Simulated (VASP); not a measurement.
# KHgF3 (Cmmm) in VASP: single point with r2SCAN

Aim: the single point of KHgF3 with r2SCAN.

All numbers are computed with VASP 6.6.1; they aren't measurements. Logs are shortened: lines on timing, memory, paths and dates and some standing lists are left out, and cuts for length are marked.

### 1 The cell of the first run

The typed cell holds 5 atoms: a = 4.518 Å, b = 4.518 Å, c = 4.519 Å, α = 90.00°, β = 90.00°, γ = 90.02°.

### 2 Single point, r2SCAN

File POSCAR:

```
KHgF3
1.0
    3.1943835667     -3.1953771354      0.0000000000
    3.1943835667      3.1953771354      0.0000000000
    0.0000000000      0.0000000000      4.5192537778
K Hg F
1 1 3
Direct
    0.0000000000      0.0000000000      0.5000000000
    0.5000000000      0.5000000000      0.0000000000
    0.5000000000      0.5000000000      0.5000000000
    0.5000000000      0.0000000000      0.0000000000
    0.0000000000      0.5000000000      0.0000000000
```

File INCAR.step1:

```
PREC = Accurate
ENCUT = 660
ISMEAR = 0
SIGMA = 0.02
LREAL = False
LASPH = True
NELM = 120
NBANDS = 29
GGA = PE
ALGO = Normal
EDIFF = 1E-5
LWAVE = True
LCHARG = False
GGA_COMPAT = False
```

File INCAR.step2:

```
PREC = Accurate
ENCUT = 660
EDIFF = 1E-6
ISMEAR = 0
SIGMA = 0.02
LREAL = False
LASPH = True
NELM = 120
ALGO = Normal
ISIF = 2
LWAVE = False
LCHARG = False
METAGGA = R2SCAN
LMIXTAU = True
NBANDS = 29
ISTART = 1
GGA_COMPAT = False
```

File KPOINTS:

```
regular mesh
0
Gamma
  6 6 6
```

Potentials or basis: VASP PAW PBE potentials, release 64 (K_sv, Hg, F).

Run with:

```
cat potpaw_PBE.64/K_sv/POTCAR potpaw_PBE.64/Hg/POTCAR potpaw_PBE.64/F/POTCAR > POTCAR
cp INCAR.step1 INCAR
mpirun -np 1 vasp_std > vasp.out
cp INCAR.step2 INCAR
mpirun -np 1 vasp_std > vasp.out
```

OUTCAR:

```text
PREC = Accurate
   ENCUT = 660
   EDIFF = 1E-6
   ISMEAR = 0
   LREAL = False
   LASPH = True
   NELM = 120
   ISIF = 2
   METAGGA = R2SCAN
   ISTART = 1

 ion  position               nearest neighbor table
   1  0.000  0.000  0.500-
   2  0.500  0.500  0.000-   4 2.26   5 2.26   4 2.26   5 2.26   3 2.26   3 2.26
   3  0.500  0.500  0.500-   2 2.26   2 2.26
   4  0.500  0.000  0.000-   2 2.26   2 2.26
   5  0.000  0.500  0.000-   2 2.26   2 2.26

  LATTYP: Found a base centered orthorhombic cell.
 ALAT       =     6.3887671334
 B/A-ratio  =     1.0003110361
 C/A-ratio  =     0.7073749416

  Lattice vectors:

 A1 = (   3.1943835667,  -3.1953771354,   0.0000000000)
 A2 = (   3.1943835667,   3.1953771354,   0.0000000000)
 A3 = (   0.0000000000,   0.0000000000,   4.5192537778)

Analysis of symmetry for initial positions (statically):
=====================================================================
 Subroutine PRICEL returns:
 Original cell was already a primitive cell.

 Routine SETGRP: Setting up the symmetry group for a
 base centered orthorhombic supercell.

 Subroutine GETGRP returns: Found  8 space group operations
 (whereof  8 operations were pure point group operations)
 out of a pool of  8 trial point group operations.

The static configuration has the point symmetry D_2h.

Analysis of symmetry for dynamics (positions and initial velocities):
=====================================================================
 Subroutine PRICEL returns:
 Original cell was already a primitive cell.

 Routine SETGRP: Setting up the symmetry group for a
 base centered orthorhombic supercell.

 Subroutine GETGRP returns: Found  8 space group operations
 (whereof  8 operations were pure point group operations)
 out of a pool of  8 trial point group operations.

The dynamic configuration has the point symmetry D_2h.

 Subroutine INISYM returns: Found  8 space group operations
 (whereof  8 operations are pure point group operations),
 and found     1 'primitive' translations

----------------------------------------------------------------------------------------

                                     Primitive cell

[... 93 lines left out ...]
   LASPH  =      T    aspherical Exc in radial PAW
   ENCUT  =  660.0 eV  48.51 Ry    6.96 a.u.   9.46  9.46  9.47*2*pi/ulx,y,z
   NELM   =    120;   NELMIN=  2; NELMDL=  0     # of ELM steps
   EDIFF  = 0.1E-05   stopping-criterion for ELM
   LREAL  =      F    real-space projection
   EDIFFG = 0.1E-04   stopping-criterion for IOM
   NSW    =      0    number of steps for IOM
   IBRION =     -1    ionic relax: 0-MD 1-quasi-New 2-CG
   NFREE  =      0    steps in history (QN), initial steepest desc. (CG)
   ISIF   =      2    stress and relaxation
   ISYM   =      2    0-nonsym 1-usesym 2-fastsym
   POTIM  = 0.5000    time-step for ionic-motion
   TEBEG  =    0.0;   TEEND  =   0.0 temperature during run
   PSTRESS=    0.0 pullay stress
   NELECT =      42.0000    total number of electrons
   NUPDOWN=      -1.0000    fix difference up-down
   EMIN   =  10.00;   EMAX   =-10.00  energy-range for DOS
   EFERMI =   0.00;   METHOD = LEGACY
   ISMEAR =     0;   SIGMA  =   0.02  broadening in eV -4-tet -1-fermi 0-gaus
   EFERMI_NEDOS =   21; number of points for ismear=-14 and -15
   IALGO  =     38    algorithm
   IMIX   =      4    mixing-type and parameters
     AMIX     =   0.40;   BMIX     =  1.00
     AMIX_MAG =   1.60;   BMIX_MAG =  1.00
  volume/ion in A,a.u.               =      18.45       124.52
  Fermi-wavevector in a.u.,A,eV,Ry     =   1.259378  2.379879 21.579274  1.586032
  Thomas-Fermi vector in A             =   2.392940
   LORBIT       =      0    0 simple, 1 ext, 2 COOP (PROOUT), +10 PAW based schemes
   METAGGA = R2SCAN    functional components
   LHFCALC =     F    Hartree Fock is set to
   AEXX    =    0.0000 exact exchange contribution
   IVDW    =     0    specifies the selected vdW correction
   LEPSILON=     F    determine dielectric tensor
   LRPA    =     F    only Hartree local field effects (RPA)
 non-spin polarized calculation
 Gauss-broadening in eV      SIGMA  =   0.02
  energy-cutoff  :      660.00
  volume of cell :       92.26
 maximum number of plane-waves:      3596
 NGX is ok and might be reduce to    40
   NGX = 19   NGY = 19   NGZ = 19

 number of electron      41.9999973 magnetization

 Free energy of the ion-electron system (eV)
  ---------------------------------------------------
  ext. energy  EPLUGINS =         0.00000000
  ---------------------------------------------------
  free energy    TOTEN  =       -75.18291335 eV

  energy without entropy =      -75.18291335  energy(sigma->0) =      -75.18291335

 E-fermi :  -1.1054     XC(G=0):  -9.1547

 val. band max:       -1.1961361955   @ k =   0.5000   0.5000   0.5000
 cond. band min:      -0.1719451053   @ k =   0.0000   0.0000   0.0000
 fundamental gap:      1.0241910903
 Fermi energy:        -1.1053718348

 k-point     1 :       0.0000    0.0000    0.0000
  band No.  band energies     occupation
      1     -31.0572      2.00000
      2     -24.2031      2.00000
      3     -23.9683      2.00000
      4     -23.9666      2.00000
      5     -13.7430      2.00000
      6     -13.7429      2.00000
[... 757 lines left out ...]
     28       8.9334      0.00000
     29       9.6772      0.00000

 [... further k-points ...]

------------------------ aborting loop because EDIFF is reached ----------------------------------------

  FORCE on cell =-STRESS in cart. coord.  units (eV):
  Direction    XX          YY          ZZ          XY          YZ          ZX
  --------------------------------------------------------------------------------------
  -------------------------------------------------------------------------------------
  Total        0.2544734      0.2522600      0.2440329      0.0000000      0.0000000      0.0000000
  in kB        4.4192348      4.3807965      4.2379237      0.0000000      0.0000000      0.0000000
  external PRESSURE =       4.3459850 kB  Pullay stress =       0.0000000 kB

 VOLUME and BASIS-vectors are now :
 -----------------------------------------------------------------------------
  energy-cutoff  :      660.00
  volume of cell :       92.26
      direct lattice vectors                 reciprocal lattice vectors
     3.194383567 -3.195377135  0.000000000     0.156524722 -0.156476052  0.000000000
     3.194383567  3.195377135  0.000000000     0.156524722  0.156476052  0.000000000
     0.000000000  0.000000000  4.519253778     0.000000000  0.000000000  0.221275469

 POSITION                                       TOTAL-FORCE (eV/Angst)
 -----------------------------------------------------------------------------------
      0.00000      0.00000      2.25963        -0.000000      0.000000      0.000000
      3.19438      0.00000      0.00000         0.000000      0.000000      0.000000
      3.19438      0.00000      2.25963         0.000000     -0.000000      0.000000
      1.59719     -1.59769      0.00000        -0.000000      0.000000      0.000000
      1.59719      1.59769      0.00000        -0.000000      0.000000      0.000000
 -----------------------------------------------------------------------------------
    total drift:                                0.000000      0.000000     -0.000000

  FREE ENERGIE OF THE ION-ELECTRON SYSTEM (eV)
  ---------------------------------------------------
  free  energy   TOTEN  =       -75.1829133545 eV

  energy  without entropy=      -75.1829133545  energy(sigma->0) =      -75.18291335
```

It took 17 min on 1 thread of Oxide Virtual Turin-like, shared host; peak memory 0.35 GiB.

What came out:

```yaml
Free_energy: -75.1829 eV
Pressure: 0.4 GPa
Band_gap_on_the_k_mesh: 1.02 eV (least direct gap 3.79 eV)
```

Levels at points of the mesh, in eV from the valence-band top:
```tsv
k point	band 19	band 20	band 21	band 22	band 23	band 24
(0.00, 0.00, 0.00)	-2.77	-2.77	-2.77	1.02	7.16	7.86
(0.50, 0.00, 0.00)	-2.33	-2.33	-2.02	3.59	6.27	8.50
(0.50, 0.50, 0.00)	-2.35	-2.35	0.00	4.95	7.91	7.91
(0.00, 0.00, 0.50)	-2.33	-2.32	-2.02	3.59	6.27	8.50
(0.50, 0.00, 0.50)	-2.35	-2.35	0.00	4.95	7.91	7.91
(0.50, 0.50, 0.50)	-2.30	0.00	0.00	6.31	7.25	7.25
```

Caveat: the PAW data sets were made with another functional, which shifts forces and pressure a little; spin-orbit coupling is left out, which moves the levels of the heavy elements.
